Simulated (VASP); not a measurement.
## BaY: pressure against volume, fitted and tested on a withheld row

System: BaY, 2 Ba and 2 Y in the cell, space group P4/nmm. From the study “A VASP study of BaY (PW91): structure first, properties next”.

Method: PW91; plane waves and PAW (Ba_sv, Y_sv); invented cell; PW91; plane waves and PAW (Ba_sv, Y_sv); invented cell (VASP 6.6.1). Settings shared by all rows: PAW datasets (Ba_sv, Y_sv), PAW release PBE 64, 5×5×5 k-mesh, ENCUT 400 eV, ISMEAR 1, SIGMA 0.2 eV. The k-sampling is coarse for a metal, so the Fermi level, pressures and the shape of the cell carry errors. Modes at Γ alone can't show that the crystal is stable at other wave vectors. All values are for a static lattice at zero temperature.

Each row is one run; the cell is scaled evenly and the fractional positions agree within 0.0002.

Computed values, one withheld:

```tsv
volume (Å³/atom)	pressure (GPa)
40.116	1.243
40.969	0.787
41.823	?
42.676	-0.009
43.53	-0.360
44.383	-0.687
45.237	-0.989
```

**Question.** Choose a law, fit it, and give the withheld pressure (volume = 41.823 Å³/atom).

**Law.** The bulk modulus is B = −dP/d ln V, and it changes with volume, so the pressure is fitted as a parabola in u = ln(V/42.676). In symbols, P = c0 + c1 u + c2 u², with pressure in GPa.

**Fit.** Least squares on 6 rows gives c0 = -0.008464, c1 = -18.4391 and c2 = 28.2376.

```tsv
volume (Å³/atom)	u	computed	fit	computed − fit
40.116	-0.061861	1.243	1.2403	0.0027
40.969	-0.040821	0.787	0.7913	-0.0043
42.676	0	-0.009	-0.0085	-0.0005
43.53	0.019814	-0.360	-0.3627	0.0027
44.383	0.03922	-0.687	-0.6882	0.0012
45.237	0.058279	-0.989	-0.9872	-0.0018
```

At V = 42.676, where u = 0, the slope gives B = −dP/d ln V = 18.4 GPa. The fit crosses zero pressure at u = -4.6e-4, V = 42.66 Å³/atom.

Shape and fractional positions are held, so this modulus can lie above that of a cell free to relax.

**Prediction.** At volume = 41.823 Å³/atom, u = -0.02019, so the law predicts 0.3753 GPa. The computed value is 0.371 GPa, 0.0043 below the prediction (1.2 % of it). The row lies between fitted rows, so this is an interpolation. The miss is 1.7 times the rms residual of the fit, 0.0025.

Wall times in the study that this comes from, which may hold more runs than are used here (VASP, SCF, PW91, BaY, 4 atoms, k-mesh 5×5×5, cutoff 400 eV): 7 runs, 47 to 65 s each, on 2 MPI ranks of AMD EPYC 7R43 (Zen 3), shared host.

[Lines on the potential files, build, host, timing and source positions are cut from VASP's logs without a mark.]

[Logs are printed without paths, hosts, clocks, repeated set-up lines and the standing remarks that a program may print on its own settings, such as how far it seeks lower states.]

[Hosts, paths, dates, database ids (printed as entryN), source tags and the programs' standing remarks are cut or masked in the printed files.]

[A measured line is paired with the nearest computed mode of its activity, which favours agreement.]

[In band tables of VASP the shares of atoms and orbitals are scaled to a sum of 1 inside the atoms' spheres.]
